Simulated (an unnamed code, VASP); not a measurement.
**BeS: VASP beside the unnamed code**

Aim: how closely do two programs agree when they are given the same cell, functional and k mesh? The cell is taken from a series of runs on this material, whose earlier steps may have relaxed, scaled, displaced or heated it; both programs get it as it stands.

Program: the unnamed code. Level of theory: plane waves, with VASP 6.6.1 beside it; LDA. Results are calculated unless marked as measured.

**1. The starting structure**

Symmetry: F-43m, No. 216, cubic system. The conventional cell has a = 4.772 Å, b = 4.772 Å, c = 4.772 Å, α = 90.00°, β = 90.00°, γ = 90.00°. Nearest to Be lie 4 S at 2.07 Å. Nearest to S lie 4 Be at 2.07 Å. Farther neighbours and most contacts between anions are not listed.

**2. VASP: zone-centre phonons, LDA**

Second derivatives magnify differences that forces hide, and they need a tight electronic threshold.

Lines of VASP's logs that name or quote its potential files are left out.

INCAR

```
SYSTEM = BeS
PREC = Accurate
ENCUT = 600
EDIFF = 1E-08
NELM = 120
ISMEAR = 0
SIGMA = 0.01
LREAL = .FALSE.
ALGO = Normal
GGA = PW92
NBANDS = 10
LORBIT = 11
LWAVE = .FALSE.
LCHARG = .FALSE.
ISIF = 2
IBRION = 8
LEPSILON = .TRUE.
LASPH = .TRUE.
GGA_COMPAT = .FALSE.
EFERMI = MIDGAP
KPAR = 2
```

POSCAR

```
BeS
1.0
    0.0000000000      2.3861499714      2.3861499714
    2.3861499714      0.0000000000      2.3861499714
    2.3861499714      2.3861499714      0.0000000000
Be S
1 1
Direct
    0.0000000000      0.0000000000      0.0000000000
    0.2500000000      0.2500000000      0.2500000000
```

KPOINTS

```
Automatic mesh
0
Gamma
8 8 8
0 0 0
```

The projector-augmented-wave data sets are Be and S (LDA family, release 64).

On the command line:

```
$ mpirun -np 2 vasp_std
```

Numbers of over 12 decimals in the logs are rounded to 6 here.

What it wrote:

```text
[banner, memory and clock lines left out]
running    2 mpi-ranks, on    1 nodes
 distrk:  each k-point on    1 cores,    2 groups
 distr:  one band on    1 cores,    1 groups

 POSCAR found type information on POSCAR BeS
 POSCAR found :  2 types and       2 ions
|                                                                             |
|               ----> ADVICE to this user running VASP <----                  |
|                                                                             |
|     You enforced a specific xc type in the INCAR file but a different       |
|     [... a line on the potential file left out ...]
|     I HOPE YOU KNOW WHAT YOU ARE DOING!                                     |
|                                                                             |

 LDA part: xc-table for (Slater(with rela. corr.)+PW92), standard interpolation
 POSCAR, INCAR and KPOINTS ok, starting setup
 FFT: planning ... GRIDC
 FFT: planning ... GRID_SOFT
 FFT: planning ... GRID
 WAVECAR not read
 entering main loop
       N       E                     dE             d eps       ncg     rms          rms(c)
DAV:   1     0.219450574135E+02    0.21945E+02   -0.42829E+03   580   0.778E+02
DAV:   2    -0.102042467679E+02   -0.32149E+02   -0.30576E+02   796   0.123E+02
DAV:   3    -0.114089082257E+02   -0.12047E+01   -0.12031E+01   716   0.257E+01
DAV:   4    -0.114155021040E+02   -0.65939E-02   -0.65931E-02   734   0.213E+00
DAV:   5    -0.114155531643E+02   -0.51060E-04   -0.51060E-04   730   0.183E-01    0.609E+00
DAV:   6    -0.112175728044E+02    0.19798E+00   -0.14287E-01   656   0.187E+00    0.400E+00
DAV:   7    -0.111405560798E+02    0.77017E-01   -0.17572E-01   652   0.212E+00    0.814E-01
DAV:   8    -0.111402994258E+02    0.25665E-03   -0.70622E-03   690   0.521E-01    0.187E-01
DAV:   9    -0.111402567799E+02    0.42646E-04   -0.25775E-04   716   0.113E-01    0.716E-02
DAV:  10    -0.111402540521E+02    0.27278E-05   -0.21077E-05   716   0.239E-02    0.119E-02
DAV:  11    -0.111402554479E+02   -0.13958E-05   -0.15769E-06   638   0.925E-03    0.772E-03
DAV:  12    -0.111402554435E+02    0.44423E-08   -0.36173E-08   718   0.134E-03
   1 F= -.11140255E+02 E0= -.11140255E+02  d E =0.000000E+00
 Linear response reoptimize wavefunctions to high precision
DAV:   1    -0.111402554446E+02   -0.10556E-08   -0.13835E-08   692   0.591E-04
DAV:   2    -0.111402554446E+02   -0.45475E-11   -0.18983E-10   372   0.113E-04
 Linear response G [H, r] |phi>, progress :
  Direction:   1
       N       E                     dE             d eps       ncg     rms
RMM:   1    -0.396751678077E+02   -0.39675E+02   -0.50498E+01  1413   0.456E+01
RMM:   2    -0.316471382141E+02    0.80280E+01   -0.23255E+00   967   0.102E+01
RMM:   3    -0.316446934107E+02    0.24448E-02   -0.29762E-02   989   0.130E+00
RMM:   4    -0.316452379882E+02   -0.54458E-03    0.48649E-04  1023   0.183E-01
RMM:   5    -0.316453455717E+02   -0.10758E-03    0.57759E-05  1034   0.273E-02
RMM:   6    -0.316453521559E+02   -0.65841E-05    0.14292E-05  1058   0.509E-03
RMM:   7    -0.316453537404E+02   -0.15846E-05   -0.72687E-07  1055   0.118E-03
RMM:   8    -0.316453537115E+02    0.28936E-07    0.58165E-06   925   0.541E-04
RMM:   9    -0.316453537210E+02   -0.94998E-08    0.82686E-07   871   0.428E-04
RMM:  10    -0.316453537603E+02   -0.39297E-07    0.10369E-05   795   0.406E-04
RMM:  11    -0.316453537412E+02    0.19107E-07    0.23751E-05   699   0.404E-04
RMM:  12    -0.316453537129E+02    0.28297E-07    0.18402E-05   591   0.404E-04
 Linear response G [H, r] |phi>, progress :
  Direction:   2
       N       E                     dE             d eps       ncg     rms
RMM:   1    -0.367488417590E+02   -0.36749E+02   -0.37961E+01  1404   0.445E+01
RMM:   2    -0.326297537878E+02    0.41191E+01   -0.16828E+00   963   0.928E+00
RMM:   3    -0.326444766517E+02   -0.14723E-01   -0.21979E-02   998   0.121E+00
RMM:   4    -0.326451334249E+02   -0.65677E-03    0.49261E-04  1025   0.173E-01
RMM:   5    -0.326452366552E+02   -0.10323E-03    0.52045E-05  1027   0.266E-02
RMM:   6    -0.326452426293E+02   -0.59742E-05    0.13759E-05  1048   0.498E-03
RMM:   7    -0.326452441537E+02   -0.15243E-05   -0.41773E-07  1047   0.116E-03
RMM:   8    -0.326452442563E+02   -0.10261E-06    0.25769E-07   918   0.518E-04
RMM:   9    -0.326452442622E+02   -0.59251E-08   -0.12611E-06   880   0.406E-04
RMM:  10    -0.326452442693E+02   -0.70955E-08    0.13969E-06   790   0.386E-04
RMM:  11    -0.326452442691E+02    0.16830E-09   -0.24057E-06   721   0.383E-04
RMM:  12    -0.326452442716E+02   -0.24796E-08    0.44142E-06   597   0.382E-04
 Linear response G [H, r] |phi>, progress :
  Direction:   3
       N       E                     dE             d eps       ncg     rms
RMM:   1    -0.254241609849E+02   -0.25424E+02    0.73715E+01  1360   0.442E+01
[...]
RMM:  12    -0.221375112670E+02   -0.46223E-09   -0.60743E-05   568   0.488E-04
 Linear response to external field (no local field effect), progress :
  Direction:   1
       N       E                     dE             d eps       ncg     rms          rms(c)
RMM:   1    -0.443212284149E+00   -0.44321E+00   -0.16792E+00  1334   0.292E+00
RMM:   2    -0.450402665784E+00   -0.71904E-02   -0.53660E-03   955   0.480E-01
[...]
RMM:  11    -0.362391517133E+00    0.26407E-07   -0.70340E-08  1895   0.478E-05    0.131E-05
RMM:  12    -0.362391420236E+00    0.96897E-07    0.13779E-07  1321   0.484E-05    0.121E-06
 change of polarisation eV/A/(eV/A) component  1 :     0.674     0.163     0.097
 dielectric tensor                  component  1 :     5.489     1.082     0.648
 Linear response to external field, progress :
  Direction:   2
       N       E                     dE             d eps       ncg     rms          rms(c)
RMM:   1    -0.373973325923E+00   -0.37397E+00   -0.13819E+00  4374   0.271E+00
RMM:   2    -0.379528123434E+00   -0.55548E-02   -0.46141E-03  3127   0.442E-01    0.135E+00
RMM:   3    -0.349276240064E+00    0.30252E-01   -0.22029E-02  3101   0.732E-01    0.706E-01
RMM:   4    -0.355587102402E+00   -0.63109E-02   -0.10752E-02  3178   0.533E-01    0.196E-01
RMM:   5    -0.362111746477E+00   -0.65246E-02   -0.35029E-04  3167   0.127E-01    0.501E-02
RMM:   6    -0.362089703704E+00    0.22043E-04   -0.50330E-06  3317   0.163E-02    0.331E-02
RMM:   7    -0.362361346670E+00   -0.27164E-03   -0.28835E-06  3291   0.883E-03    0.513E-03
RMM:   8    -0.362387964245E+00   -0.26618E-04   -0.17148E-08  3342   0.201E-03    0.866E-04
RMM:   9    -0.362390966922E+00   -0.30027E-05   -0.11852E-08  3451   0.569E-04    0.786E-05
RMM:  10    -0.362391346514E+00   -0.37959E-06    0.13836E-09  3070   0.118E-04    0.435E-05
RMM:  11    -0.362391322541E+00    0.23973E-07    0.36578E-08  1916   0.478E-05    0.133E-05
RMM:  12    -0.362391225741E+00    0.96800E-07   -0.54894E-08  1326   0.481E-05    0.124E-06
 change of polarisation eV/A/(eV/A) component  2 :     0.152     0.674     0.082
 dielectric tensor                  component  2 :     1.013     5.489     0.543
 Linear response to external field, progress :
  Direction:   3
       N       E                     dE             d eps       ncg     rms          rms(c)
RMM:   1    -0.373971925446E+00   -0.37397E+00   -0.13819E+00  4372   0.271E+00
RMM:   2    -0.379528065797E+00   -0.55561E-02   -0.46268E-03  3127   0.442E-01    0.135E+00
RMM:   3    -0.349276623672E+00    0.30251E-01   -0.22036E-02  3103   0.732E-01    0.706E-01
RMM:   4    -0.355587232680E+00   -0.63106E-02   -0.10755E-02  3178   0.533E-01    0.196E-01
RMM:   5    -0.362111045710E+00   -0.65238E-02   -0.35122E-04  3171   0.127E-01    0.501E-02
RMM:   6    -0.362089283016E+00    0.21763E-04   -0.51694E-06  3318   0.164E-02    0.329E-02
RMM:   7    -0.362361567304E+00   -0.27228E-03   -0.29435E-06  3294   0.879E-03    0.512E-03
RMM:   8    -0.362387993207E+00   -0.26426E-04   -0.12326E-07  3339   0.200E-03    0.847E-04
RMM:   9    -0.362390989248E+00   -0.29960E-05   -0.98675E-08  3453   0.567E-04    0.783E-05
RMM:  10    -0.362391331556E+00   -0.34231E-06   -0.79164E-08  3070   0.120E-04    0.446E-05
RMM:  11    -0.362391306310E+00    0.25246E-07   -0.52313E-08  1905   0.495E-05    0.133E-05
RMM:  12    -0.362391209799E+00    0.96511E-07   -0.14221E-08  1324   0.501E-05    0.124E-06
 change of polarisation eV/A/(eV/A) component  3 :     0.119     0.141     0.674
 dielectric tensor                  component  3 :     0.790     0.941     5.489
 Linear response DOF=           2
 Linear response progress:
  Degree of freedom:   1/  2
       N       E                     dE             d eps       ncg     rms          rms(c)
RMM:   1    -0.106196222972E-01   -0.10620E-01   -0.11335E-02  4535   0.675E-01
RMM:   2    -0.904804887855E-02    0.15716E-02   -0.61738E-04  3036   0.164E-01    0.913E-02
RMM:   3    -0.897702474769E-02    0.71024E-04   -0.14072E-04  3137   0.510E-02    0.498E-02
RMM:   4    -0.906926042580E-02   -0.92236E-04   -0.15023E-04  3096   0.505E-02    0.669E-03
RMM:   5    -0.907167071981E-02   -0.24103E-05   -0.31113E-05  3241   0.855E-03    0.138E-03
RMM:   6    -0.907064273842E-02    0.10280E-05   -0.92767E-07  3233   0.142E-03    0.590E-04
RMM:   7    -0.906877278627E-02    0.18700E-05    0.44158E-07  3271   0.621E-04    0.967E-05
RMM:   8    -0.906885801902E-02   -0.85233E-07   -0.29075E-07  3353   0.911E-05    0.264E-05
RMM:   9    -0.906877714143E-02    0.80878E-07    0.56692E-08  3435   0.295E-05    0.518E-06
RMM:  10    -0.906878374808E-02   -0.66067E-08    0.34766E-08  3457   0.125E-05    0.291E-06
 first order change of Fermi-energy  -0.12076E+01
 force on displaced ion       1 direction 1 :  -9.398   0.000   0.000
 Born effective charge ion    1 direction 1 :   1.526   0.000   0.000
 Linear response progress:
  Degree of freedom:   2/  2
       N       E                     dE             d eps       ncg     rms          rms(c)
RMM:   1    -0.100380447425E+00   -0.10038E+00    0.19963E-02  4112   0.217E+00
RMM:   2    -0.996974536695E-01    0.68299E-03   -0.81777E-04  3003   0.250E-01    0.137E-01
RMM:   3    -0.100239344103E+00   -0.54189E-03   -0.44798E-05  3065   0.553E-02    0.740E-02
RMM:   4    -0.100964862843E+00   -0.72552E-03   -0.49469E-05  3105   0.443E-02    0.162E-02
RMM:   5    -0.100955817770E+00    0.90451E-05    0.11854E-06  3197   0.137E-02    0.823E-03
RMM:   6    -0.100956717389E+00   -0.89962E-06    0.17878E-06  3331   0.159E-03    0.760E-03
RMM:   7    -0.100970755553E+00   -0.14038E-04    0.12146E-06  3144   0.196E-03    0.353E-03
RMM:   8    -0.100965774813E+00    0.49807E-05    0.13362E-06  3295   0.401E-04    0.108E-03
RMM:   9    -0.100964828539E+00    0.94627E-06    0.12423E-06  3283   0.135E-04    0.679E-04
RMM:  10    -0.100963356861E+00    0.14717E-05    0.11779E-06  3147   0.184E-04    0.140E-04
RMM:  11    -0.100963179464E+00    0.17740E-06    0.89164E-07  3475   0.646E-05    0.599E-05
RMM:  12    -0.100963059144E+00    0.12032E-06    0.70269E-07  3408   0.445E-05    0.769E-06
RMM:  13    -0.100963031474E+00    0.27669E-07    0.74908E-07  3589   0.353E-05    0.117E-06
RMM:  14    -0.100963032446E+00   -0.97155E-09    0.91637E-07  2883   0.320E-05    0.926E-07
RMM:  15    -0.100963032935E+00   -0.48905E-09    0.94453E-07  2100   0.316E-05    0.668E-07
RMM:  16    -0.100963033863E+00   -0.92843E-09    0.94687E-07  1820   0.316E-05    0.343E-07
RMM:  17    -0.100963034478E+00   -0.61451E-09    0.94936E-07  1814   0.316E-05    0.135E-07
RMM:  18    -0.100963034728E+00   -0.24964E-09    0.94990E-07  1813   0.316E-05    0.517E-08
 first order change of Fermi-energy   0.12079E+01
 force on displaced ion       2 direction 1 :  -9.405  -0.000  -0.000
 Born effective charge ion    2 direction 1 :  -1.536   0.000   0.000
 Born effective charges drift removed
 Linear response finished
```

OUTCAR, selected parts (step 2):

```text
ion  position               nearest neighbor table
   1  0.000  0.000  0.000-   2 2.07   2 2.07   2 2.07   2 2.07
   2  0.250  0.250  0.250-   1 2.07   1 2.07   1 2.07   1 2.07

  LATTYP: Found a face centered cubic cell.
 ALAT       =     4.7722999428

 Subroutine GETGRP returns: Found 24 space group operations
 (whereof 24 operations were pure point group operations)

The static configuration has the point symmetry T_d .

 Found     29 irreducible k-points:

   k-points           NKPTS =     29   k-points in BZ     NKDIM =     29   number of bands    NBANDS=     10

   dimension x,y,z NGX =    28 NGY =   28 NGZ =   28
   dimension x,y,z NGXF=    56 NGYF=   56 NGZF=   56

   ENCUT  =  600.0 eV  44.10 Ry    6.64 a.u.   6.74  6.74  6.74*2*pi/ulx,y,z

   NELECT =       8.0000    total number of electrons

 k-points in reciprocal lattice and weights: Automatic mesh
   0.00000000  0.00000000  0.00000000       0.002
   0.12500000  0.00000000  0.00000000       0.016
   0.25000000  0.00000000  0.00000000       0.016
   0.37500000  0.00000000  0.00000000       0.016
   0.50000000  0.00000000  0.00000000       0.008
   0.12500000  0.12500000  0.00000000       0.012
   0.25000000  0.12500000  0.00000000       0.047
   0.37500000  0.12500000  0.00000000       0.047
   0.50000000  0.12500000  0.00000000       0.047
[...]
-0.37500000  0.50000000  0.12500000       0.023
  -0.25000000  0.50000000  0.25000000       0.012

 average (electrostatic) potential at core
       1 -31.2271       2 -86.3151

  Total        0.2670816      0.2670816      0.2670816      0.0000000      0.0000000      0.0000000
  in kB       15.7482171     15.7482171     15.7482171      0.0000000      0.0000000      0.0000000
  external PRESSURE =      15.7482171 kB  Pullay stress =       0.0000000 kB

  energy-cutoff  :      600.00
  volume of cell :       27.17
      direct lattice vectors                 reciprocal lattice vectors
     0.000000000  2.386149971  2.386149971    -0.209542571  0.209542571  0.209542571
     2.386149971  0.000000000  2.386149971     0.209542571 -0.209542571  0.209542571
     2.386149971  2.386149971  0.000000000     0.209542571  0.209542571 -0.209542571

 POSITION                                       TOTAL-FORCE (eV/Angst)
 -----------------------------------------------------------------------------------
      0.00000      0.00000      0.00000         0.000000      0.000000      0.000000
      1.19307      1.19307      1.19307        -0.000000     -0.000000     -0.000000
 -----------------------------------------------------------------------------------
    total drift:                               -0.000000     -0.000000     -0.000000

 MACROSCOPIC STATIC DIELECTRIC TENSOR (including local field effects in DFT)
 ------------------------------------------------------
           5.488972    -0.000000     0.000000
           0.000000     5.488972    -0.000000
          -0.000000    -0.000000     5.488972
 ------------------------------------------------------

 PIEZOELECTRIC TENSOR (including local field effects)  for field in x, y, z        (C/m^2)
          XX          YY          ZZ          XY          YZ          ZX
  --------------------------------------------------------------------------------
  x     0.00000    -0.00000    -0.00000     0.00000    -0.62435     0.00000
  y     0.00000     0.00000    -0.00000     0.00000     0.00000    -0.62435
  z    -0.00000    -0.00000     0.00000    -0.62435     0.00000     0.00000

 BORN EFFECTIVE CHARGES (including local field effects) (in |e|, cummulative output)
 ---------------------------------------------------------------------------------
 ion    1
    1     1.53064    -0.00000     0.00000
    2     0.00000     1.53064    -0.00000
    3    -0.00000     0.00000     1.53064
 ion    2
    1    -1.53064     0.00000     0.00000
    2    -0.00000    -1.53064     0.00000
    3     0.00000     0.00000    -1.53064

 Eigenvectors and eigenvalues of the dynamical matrix
 ----------------------------------------------------

   1 f  =   18.069903 THz   113.536546 2PiTHz  602.747070 cm-1    74.731079 meV
             X         Y         Z           dx          dy          dz
      0.000000  0.000000  0.000000     0.000000    0.883437    0.000000
      1.193075  1.193075  1.193075     0.000000   -0.468549    0.000000

   2 f  =   18.069903 THz   113.536546 2PiTHz  602.747070 cm-1    74.731079 meV
             X         Y         Z           dx          dy          dz
      0.000000  0.000000  0.000000     0.883437    0.000000    0.000000
      1.193075  1.193075  1.193075    -0.468549    0.000000    0.000000

   3 f  =   18.069903 THz   113.536546 2PiTHz  602.747070 cm-1    74.731079 meV
             X         Y         Z           dx          dy          dz
      0.000000  0.000000  0.000000     0.000000    0.000000    0.883437
      1.193075  1.193075  1.193075     0.000000    0.000000   -0.468549

   4 f/i=    0.002882 THz     0.018111 2PiTHz    0.096149 cm-1     0.011921 meV
             X         Y         Z           dx          dy          dz
      0.000000  0.000000  0.000000    -0.468549    0.000000    0.000000
      1.193075  1.193075  1.193075    -0.883437    0.000000    0.000000

   5 f/i=    0.002882 THz     0.018111 2PiTHz    0.096149 cm-1     0.011921 meV
             X         Y         Z           dx          dy          dz
      0.000000  0.000000  0.000000     0.000000   -0.468549    0.000000
      1.193075  1.193075  1.193075     0.000000   -0.883437    0.000000

   6 f/i=    0.002882 THz     0.018111 2PiTHz    0.096149 cm-1     0.011921 meV
             X         Y         Z           dx          dy          dz
      0.000000  0.000000  0.000000     0.000000    0.000000   -0.468549
      1.193075  1.193075  1.193075     0.000000    0.000000   -0.883437

 MACROSCOPIC STATIC DIELECTRIC TENSOR IONIC CONTRIBUTION
 ------------------------------------------------------
           1.659540    -0.000000    -0.000000
          -0.000000     1.659540    -0.000000
          -0.000000    -0.000000     1.659540
 ------------------------------------------------------

 ELASTIC MODULI CONTR FROM IONIC RELAXATION (kBar)
 Direction    XX          YY          ZZ          XY          YZ          ZX
 --------------------------------------------------------------------------------
 XX          -0.0000      0.0000      0.0000      0.0000     -0.0000      0.0000
 YY           0.0000     -0.0000      0.0000      0.0000      0.0000     -0.0000
 ZZ           0.0000      0.0000     -0.0000     -0.0000      0.0000      0.0000
 XY           0.0000      0.0000     -0.0000   -187.1085      0.0000      0.0000
 YZ          -0.0000      0.0000      0.0000      0.0000   -187.1085      0.0000
 ZX           0.0000     -0.0000      0.0000      0.0000      0.0000   -187.1085
 --------------------------------------------------------------------------------

 PIEZOELECTRIC TENSOR IONIC CONTR  for field in x, y, z        (C/m^2)
          XX          YY          ZZ          XY          YZ          ZX
  --------------------------------------------------------------------------------
  x     0.00000    -0.00000    -0.00000     0.00000     0.52434    -0.00000
  y    -0.00000     0.00000    -0.00000    -0.00000     0.00000     0.52434
  z    -0.00000    -0.00000     0.00000     0.52434    -0.00000     0.00000
```

(Part 1 of 2 ends here.)

[Lines on the potential files, build, host, timing and source positions are cut from VASP's logs without a mark.]

[Logs are printed without paths, hosts, clocks, repeated set-up lines and the standing remarks that a program may print on its own settings, such as how far it seeks lower states.]

[Hosts, paths, dates, database ids (printed as entryN), source tags and the programs' standing remarks are cut or masked in the printed files.]

[VASP runs that did not converge can be left out without a line of their own.]
